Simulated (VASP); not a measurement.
# Core-hole spectrum of SnP

Aim: an X-ray absorption edge of SnP by the supercell core-hole method. The cell has space group Fm-3m, a computed entry that need not be the common form of this compound. The start is a computed cell from the Materials Project.

Program: VASP 6.6.1. Level of theory: LDA; plane waves and PAW (Sn_d, Sn_d, P), in the first sound run; inputs show where later runs differ. Results are calculated unless marked as measured.

## Step 1: The structure

Symmetry: Fm-3m, No. 225, cubic system. The conventional cell has a = 5.559 Å, b = 5.559 Å, c = 5.559 Å, α = 90.00°, β = 90.00°, γ = 90.00°. Nearest to Sn lie 6 P at 2.78 Å. Nearest to P lie 6 Sn at 2.78 Å. Farther neighbours are not listed.

## Step 2: Supercell without a hole

The cell without a hole gives, with ICORELEVEL = 1, the Kohn-Sham core levels of the initial state. It is a supercell, which puts a hole 5.6 Å from its nearest image.

File INCAR:

```
SYSTEM = SnP
PREC = Accurate
ENCUT = 400
EDIFF = 1E-05
NELM = 100
ISMEAR = 0
SIGMA = 0.05
LREAL = .FALSE.
ALGO = Normal
GGA = CA
NBANDS = 47
LWAVE = .FALSE.
LCHARG = .FALSE.
KPAR = 8
ICORELEVEL = 1
```

File POSCAR:

```
SnP
1.0
    0.0000000000      0.0000000000      5.5586726946
    5.5586726946      0.0000000000      0.0000000000
    0.0000000000      5.5586726946      0.0000000000
Sn Sn P
1 3 4
Direct
    0.5000000000      0.5000000000      0.5000000000
    0.5000000000      0.0000000000      0.0000000000
    0.0000000000      0.0000000000      0.5000000000
    0.0000000000      0.5000000000      0.0000000000
    0.0000000000      0.0000000000      0.0000000000
    0.0000000000      0.5000000000      0.5000000000
    0.5000000000      0.5000000000      0.0000000000
    0.5000000000      0.0000000000      0.5000000000
```

File KPOINTS:

```
Automatic mesh
0
Gamma
4 4 4
0 0 0
```

Potentials, in the order of the species: Sn_d, Sn_d and P (PBE family, release 64).

Launch:

```sh
$ mpirun -np 8 vasp_std
```

Output:

```text
[banner, memory and clock lines left out]
running    8 mpi-ranks, on    1 nodes
 distrk:  each k-point on    1 cores,    8 groups
 distr:  one band on    1 cores,    1 groups

 POSCAR found type information on POSCAR SnSnP
 POSCAR found :  3 types and       8 ions
|                                                                             |
|           W    W    AA    RRRRR   N    N  II  N    N   GGGG   !!!           |
|           W    W   A  A   R    R  NN   N  II  NN   N  G    G  !!!           |
|           W    W  A    A  R    R  N N  N  II  N N  N  G       !!!           |
|           W WW W  AAAAAA  RRRRR   N  N N  II  N  N N  G  GGG   !            |
|           WW  WW  A    A  R   R   N   NN  II  N   NN  G    G                |
|           W    W  A    A  R    R  N    N  II  N    N   GGGG   !!!           |
|                                                                             |
|     For optimal performance we recommend to set                             |
|       NCORE = 2 up to number-of-cores-per-socket                            |
|     NCORE specifies how many cores store one orbital (NPAR=cpu/NCORE).      |
|     This setting can greatly improve the performance of VASP for DFT.       |
|     The default, NCORE=1 might be grossly inefficient on modern             |
|     multi-core architectures or massively parallel machines. Do your        |
|     Unfortunately you need to use the default for GW and RPA                |
|     calculations (for HF NCORE is supported but not extensively tested      |
|     yet).                                                                   |
|                                                                             |

|                                                                             |
|               ----> ADVICE to this user running VASP <----                  |
|                                                                             |
|     You enforced a specific xc type in the INCAR file but a different       |
|     [... a line on the potential file left out ...]
|     I HOPE YOU KNOW WHAT YOU ARE DOING!                                     |
|                                                                             |

 LDA part: xc-table for (Slater(with rela. corr.)+CA(PZ))
 , standard interpolation
 POSCAR, INCAR and KPOINTS ok, starting setup
 FFT: planning ... GRIDC
 FFT: planning ... GRID_SOFT
 FFT: planning ... GRID
 WAVECAR not read
 entering main loop
       N       E                     dE             d eps       ncg     rms          rms(c)
DAV:   1     0.724136491616E+03    0.72414E+03   -0.30429E+04   997   0.190E+03
DAV:   2     0.704645264425E+02   -0.65367E+03   -0.63532E+03   956   0.553E+02
DAV:   3    -0.369982076346E+02   -0.10746E+03   -0.10452E+03  1093   0.189E+02
DAV:   4    -0.432256977408E+02   -0.62275E+01   -0.61877E+01  1145   0.467E+01
DAV:   5    -0.434138224452E+02   -0.18812E+00   -0.18782E+00  1145   0.843E+00    0.631E+00
DAV:   6    -0.427278235645E+02    0.68600E+00   -0.15550E+00  1280   0.838E+00    0.365E+00
DAV:   7    -0.426913849076E+02    0.36439E-01   -0.40788E-01  1198   0.302E+00    0.137E+00
DAV:   8    -0.426834928198E+02    0.78921E-02   -0.50276E-02  1265   0.133E+00    0.270E-01
DAV:   9    -0.426823210051E+02    0.11718E-02   -0.58140E-03  1174   0.509E-01    0.822E-02
DAV:  10    -0.426823853626E+02   -0.64358E-04   -0.55603E-04  1256   0.103E-01    0.364E-02
DAV:  11    -0.426823824202E+02    0.29424E-05   -0.42759E-05   902   0.505E-02
   1 F= -.42682382E+02 E0= -.42677562E+02  d E =-.964153E-02
```

It took 6.4 s on 8 MPI ranks of Intel Xeon 6975P-C (Granite Rapids), shared host; peak memory 1.6 GiB.

The logs omit lines about the potential files and the build; timing stands in the text.

Parts of OUTCAR (step 2):

```text
ion  position               nearest neighbor table
   1  0.500  0.500  0.500-   6 2.78   7 2.78   8 2.78   7 2.78   8 2.78   6 2.78
   2  0.500  0.000  0.000-   5 2.78   7 2.78   8 2.78   8 2.78   7 2.78   5 2.78
   3  0.000  0.000  0.500-   5 2.78   6 2.78   8 2.78   5 2.78   6 2.78   8 2.78
   4  0.000  0.500  0.000-   5 2.78   6 2.78   7 2.78   6 2.78   5 2.78   7 2.78
   5  0.000  0.000  0.000-   2 2.78   3 2.78   4 2.78   3 2.78   4 2.78   2 2.78
   6  0.000  0.500  0.500-   1 2.78   3 2.78   4 2.78   4 2.78   3 2.78   1 2.78
   7  0.500  0.500  0.000-   1 2.78   2 2.78   4 2.78   1 2.78   2 2.78   4 2.78
   8  0.500  0.000  0.500-   1 2.78   2 2.78   3 2.78   2 2.78   1 2.78   3 2.78

  LATTYP: Found a simple cubic cell.
 ALAT       =     5.5586726946

 Subroutine GETGRP returns: Found 48 space group operations
 (whereof 48 operations were pure point group operations)

The static configuration has the point symmetry O_h .

 Found     10 irreducible k-points:

   k-points           NKPTS =     10   k-points in BZ     NKDIM =     10   number of bands    NBANDS=     47

   dimension x,y,z NGX =    36 NGY =   36 NGZ =   36
   dimension x,y,z NGXF=    72 NGYF=   72 NGZF=   72

   ENCUT  =  400.0 eV  29.40 Ry    5.42 a.u.   9.06  9.06  9.06*2*pi/ulx,y,z

   NELECT =      76.0000    total number of electrons

 k-points in reciprocal lattice and weights: Automatic mesh
   0.00000000  0.00000000  0.00000000       0.016
   0.25000000  0.00000000  0.00000000       0.094
   0.50000000  0.00000000  0.00000000       0.047
   0.25000000  0.25000000  0.00000000       0.188
   0.50000000  0.25000000  0.00000000       0.188
   0.50000000  0.50000000  0.00000000       0.047
   0.25000000  0.25000000  0.25000000       0.125
   0.50000000  0.25000000  0.25000000       0.188
   0.50000000  0.50000000  0.25000000       0.094
   0.50000000  0.50000000  0.50000000       0.016

 the core state eigenenergies are
   1-  1s -28995.3066  2s  -4366.7722  2p  -3918.3984  3s   -832.9073  3p   -686.4555
       3d   -461.1794  4s   -121.6535  4p    -77.4122
   2-  1s -28995.3068  2s  -4366.7723  2p  -3918.3985  3s   -832.9073  3p   -686.4556
       3d   -461.1794  4s   -121.6535  4p    -77.4123
   3-  1s -28995.3068  2s  -4366.7723  2p  -3918.3985  3s   -832.9073  3p   -686.4556
       3d   -461.1794  4s   -121.6535  4p    -77.4123
   4-  1s -28995.3068  2s  -4366.7723  2p  -3918.3985  3s   -832.9073  3p   -686.4556
       3d   -461.1794  4s   -121.6535  4p    -77.4123
   5-  1s  -2070.2832  2s   -160.4302  2p   -110.9059
   6-  1s  -2070.2833  2s   -160.4302  2p   -110.9059
   7-  1s  -2070.2833  2s   -160.4302  2p   -110.9059
   8-  1s  -2070.2833  2s   -160.4302  2p   -110.9059

 E-fermi :   7.7703

 k-point     1 :       0.0000    0.0000    0.0000
  band No.  band energies     occupation
    ...
     36       4.3295      2.00000
     37       5.9328      2.00000
     38       6.5297      2.00000
     39       6.5297      2.00000
     40       6.5297      2.00000
     41      10.3581      0.00000
     42      10.3581      0.00000
     43      10.3581      0.00000
     44      13.6315      0.00000
     45      13.6318      0.00000
    ...

 k-point     2 :       0.2500    0.0000    0.0000
  band No.  band energies     occupation
    ...
     35       4.5801      2.00000
     36       6.1037      2.00000
     37       6.1037      2.00000
     38       6.1767      2.00000
     39       6.1767      2.00000
     40       8.5885      0.00000
     41      10.6197      0.00000
     42      10.8720      0.00000
     43      11.3449      0.00000
     44      11.3449      0.00000
    ...

 k-point     3 :       0.5000    0.0000    0.0000
  band No.  band energies     occupation
    ...
     34       5.2612      2.00000
     35       5.2612      2.00000
     36       5.2612      2.00000
     37       6.7430      2.00000
     38       6.7430      2.00000
     39       8.5995      0.00000
     40       8.5995      0.00000
     41      10.2008      0.00000
     42      10.2008      0.00000
     43      11.3967      0.00000
    ...

  Total       -3.6435036     -3.6435036     -3.6435036      0.0000000      0.0000000     -0.0000000
  in kB      -33.9872852    -33.9872852    -33.9872852      0.0000000      0.0000000     -0.0000000
  external PRESSURE =     -33.9872852 kB  Pullay stress =       0.0000000 kB

  energy-cutoff  :      400.00
  volume of cell :      171.76
      direct lattice vectors                 reciprocal lattice vectors
     0.000000000  0.000000000  5.558672695     0.000000000  0.000000000  0.179899061
     5.558672695  0.000000000  0.000000000     0.179899061  0.000000000  0.000000000
     0.000000000  5.558672695  0.000000000     0.000000000  0.179899061  0.000000000

 POSITION                                       TOTAL-FORCE (eV/Angst)
 -----------------------------------------------------------------------------------
      2.77934      2.77934      2.77934         0.000000      0.000000      0.000000
      0.00000      0.00000      2.77934         0.000000      0.000000      0.000000
      0.00000      2.77934      0.00000         0.000000      0.000000      0.000000
      2.77934      0.00000      0.00000         0.000000      0.000000      0.000000
      0.00000      0.00000      0.00000         0.000000      0.000000      0.000000
      2.77934      2.77934      0.00000         0.000000      0.000000      0.000000
      2.77934      0.00000      2.77934         0.000000      0.000000      0.000000
      0.00000      2.77934      2.77934         0.000000      0.000000      0.000000
 -----------------------------------------------------------------------------------
    total drift:                                0.000000     -0.000000      0.000000

  FREE ENERGIE OF THE ION-ELECTRON SYSTEM (eV)
  ---------------------------------------------------
  free  energy   TOTEN  =       -42.6823824202 eV

  energy  without entropy=      -42.6727408892  energy(sigma->0) =      -42.67756165

[... 3 further parts left out ...]
```

The k-mesh is coarse for a metal. These are scalar-relativistic Kohn-Sham levels of the ground state, with no core hole, so they are not binding energies. The PAW data sets were made with PBE, though LDA sets exist; this is a small mismatch.

This step gave:

```
free energy (TOTEN)     : -42.68 eV
energy at zero smearing : -42.68 eV
Fermi energy            : 7.770 eV
pressure                : -3.399 GPa
```

The two shallowest core shells; atoms whose shallowest level rounds to another's at 0.01 eV are left out. Core levels, by row:

| atom | shell | level below the Fermi level (eV) |
| --- | --- | --- |
| Sn1 | 4s | 129.4 |
| Sn1 | 4p | 85.18 |
| P5 | 2s | 168.2 |
| P5 | 2p | 118.7 |

## Step 3: K edge, Wyckoff site Sn b, full hole, excited electron kept

This step: supercell core-hole method, LDA, full hole, excited electron kept; plane waves and PAW (Sn_d, Sn_d, P) (VASP 6.6.1).

One core electron of the first atom, a species of its own in POSCAR, is moved to the lowest empty state, so the cell stays neutral. NBANDS covers the range above the edge.

File INCAR:

```
SYSTEM = SnP
PREC = Accurate
ENCUT = 400
EDIFF = 1E-06
NELM = 100
ISMEAR = 0
SIGMA = 0.05
LREAL = .FALSE.
ALGO = Normal
GGA = CA
NBANDS = 136
LWAVE = .FALSE.
LCHARG = .FALSE.
KPAR = 8
ICORELEVEL = 2
CLNT = 1
CLN = 1
CLL = 0
CLZ = 1
CH_LSPEC = .TRUE.
CH_NEDOS = 1500
CH_SIGMA = 1
```

POSCAR is that of step 2.

KPOINTS is that of step 2.

Launch:

```sh
$ mpirun -np 8 vasp_std
```

Output:

```text
[banner, memory and clock lines left out]
running    8 mpi-ranks, on    1 nodes
 distrk:  each k-point on    1 cores,    8 groups
 distr:  one band on    1 cores,    1 groups

 POSCAR found type information on POSCAR SnSnP
 POSCAR found :  3 types and       8 ions
 [... a notice as in an earlier step ...]

 [... a notice as in an earlier step ...]

 LDA part: xc-table for (Slater(with rela. corr.)+CA(PZ))
 , standard interpolation
 POSCAR, INCAR and KPOINTS ok, starting setup
 FFT: planning ... GRIDC
 FFT: planning ... GRID_SOFT
 FFT: planning ... GRID
 WAVECAR not read
 entering main loop
       N       E                     dE             d eps       ncg     rms          rms(c)
DAV:   1     0.720234079988E+03    0.72023E+03   -0.19055E+04  3456   0.689E+02
DAV:   2     0.103039757618E+03   -0.61719E+03   -0.54733E+03  2720   0.254E+02
DAV:   3    -0.248497707807E+02   -0.12789E+03   -0.12316E+03  3128   0.797E+01
DAV:   4    -0.312756441223E+02   -0.64259E+01   -0.63923E+01  3192   0.188E+01
DAV:   5    -0.314197748770E+02   -0.14413E+00   -0.14402E+00  3816   0.280E+00    0.699E+00
DAV:   6    -0.299874209053E+02    0.14324E+01   -0.10866E+00  4248   0.436E+00    0.369E+00
DAV:   7    -0.298675335621E+02    0.11989E+00   -0.32241E-01  3784   0.129E+00    0.184E+00
DAV:   8    -0.298509625451E+02    0.16571E-01   -0.38132E-02  3760   0.447E-01    0.606E-01
DAV:   9    -0.298494913644E+02    0.14712E-02   -0.32573E-03  3032   0.113E-01    0.136E-01
DAV:  10    -0.298492514886E+02    0.23988E-03   -0.68494E-04  4112   0.494E-02    0.375E-02
DAV:  11    -0.298492528670E+02   -0.13785E-05   -0.32005E-05  3384   0.130E-02    0.195E-02
DAV:  12    -0.298492540272E+02   -0.11602E-05   -0.40829E-06  3448   0.408E-03    0.391E-03
DAV:  13    -0.298492539113E+02    0.11595E-06   -0.28554E-07  1920   0.173E-03
   1 F= -.29849254E+02 E0= -.29846214E+02  d E =-.607958E-02
 Starting Core_Hole_Spec
 Ending Core_Hole_Spec
```

It took 16 s on 8 MPI ranks; peak memory 2 GiB; 1.8 min of CPU time.

From OUTCAR (step 3):

```text
The static configuration has the point symmetry O_h .

 Found     10 irreducible k-points:

   k-points           NKPTS =     10   k-points in BZ     NKDIM =     10   number of bands    NBANDS=    136

   NELECT =      77.0000    total number of electrons

 the core state eigenenergies are
   1-  1s -29808.7107  2s  -4606.7218  2p  -4185.7994  3s   -906.8348  3p   -762.1880
       3d   -532.2792  4s   -139.2436  4p    -93.1593
   2-  1s -28995.3609  2s  -4366.8232  2p  -3918.4497  3s   -832.9564  3p   -686.5047
       3d   -461.2285  4s   -121.6987  4p    -77.4569
   3-  1s -28995.3609  2s  -4366.8232  2p  -3918.4497  3s   -832.9564  3p   -686.5047
       3d   -461.2285  4s   -121.6987  4p    -77.4569
   4-  1s -28995.3609  2s  -4366.8232  2p  -3918.4497  3s   -832.9564  3p   -686.5047
       3d   -461.2285  4s   -121.6987  4p    -77.4569
   5-  1s  -2070.3907  2s   -160.5361  2p   -111.0119
   6-  1s  -2070.4114  2s   -160.5115  2p   -110.9916
   7-  1s  -2070.4114  2s   -160.5115  2p   -110.9916
   8-  1s  -2070.4114  2s   -160.5115  2p   -110.9916

 E-fermi :   7.8937

 k-point     1 :       0.0000    0.0000    0.0000
  band No.  band energies     occupation
    ...
     36       4.3421      2.00000
     37       5.6150      2.00000
     38       6.4163      2.00000
     39       6.4163      2.00000
     40       6.4163      2.00000
     41      10.2671      0.00000
     42      10.2671      0.00000
     43      10.2671      0.00000
     44      13.0493      0.00000
     45      13.0493      0.00000
    ...

 k-point     2 :       0.2500    0.0000    0.0000
  band No.  band energies     occupation
    ...
     35       4.4587      2.00000
     36       5.7498      2.00000
     37       5.9823      2.00000
     38       5.9823      2.00000
     39       6.1776      2.00000
     40       8.4084      0.00000
     41      10.3604      0.00000
     42      10.5294      0.00000
     43      11.2711      0.00000
     44      11.2711      0.00000
    ...

  Total       -4.1824599     -4.1824599     -4.1824599      0.0000000     -0.0000000      0.0000000
  in kB      -39.0147708    -39.0147708    -39.0147708      0.0000000     -0.0000000      0.0000000
  external PRESSURE =     -39.0147708 kB  Pullay stress =       0.0000000 kB

  FREE ENERGIE OF THE ION-ELECTRON SYSTEM (eV)
  ---------------------------------------------------
  free  energy   TOTEN  =       -29.8492539113 eV

  energy  without entropy=      -29.8431743310  energy(sigma->0) =      -29.84621412

[... 8 parts as in an earlier step ...]

[... 4 further parts left out ...]
```

This run has no spin polarisation.

This step gave:

```yaml
free_energy_toten: -29.85 eV
energy_at_zero_smearing: -29.85 eV
fermi_energy: 7.894 eV
pressure: -3.901 GPa
```

Smoothed further by a Gaussian, to a width of roughly 2 to 2.4 eV in all; heights scale with one over the cell volume; the energy axis is the program's own, and the fall at its high end is where NBANDS ends. Table of imaginary dielectric function times 10^5, xx by photon energy:

| photon energy (eV) | imaginary dielectric function times 10^5, xx |
| --- | --- |
| 29011.9 | 1.7e-5 |
| 29013.9 | 7.7e-4 |
| 29015.9 | 0.00452 |
| 29017.9 | 0.00829 |
| 29019.8 | 0.00641 |
| 29021.8 | 0.00553 |
| 29023.8 | 0.00298 |
| 29025.8 | 0.00339 |
| 29027.8 | 0.00337 |
| 29029.8 | 0.00289 |
| 29031.8 | 0.00342 |
| 29033.8 | 0.00342 |
| 29035.7 | 0.00250 |
| 29037.7 | 0.00187 |
| 29039.7 | 0.00172 |
| 29041.7 | 0.00387 |
| 29043.7 | 0.00385 |
| 29045.7 | 0.00267 |
| 29047.7 | 5.4e-4 |
| 29049.6 | 8.6e-5 |
| 29051.6 | 2.0e-6 |
| 29053.6 | 0 |
| 29055.6 | 0 |

The smoothed xx curve reaches a tenth of its top at about 29014 eV.

(Part 1 of 2 ends here.)

[Lines on the potential files, build, host, timing and source positions are cut from VASP's logs without a mark.]

[Logs are printed without paths, hosts, clocks, repeated set-up lines and the standing remarks that a program may print on its own settings, such as how far it seeks lower states.]

[Hosts, paths, dates, database ids (printed as entryN), source tags and the programs' standing remarks are cut or masked in the printed files.]
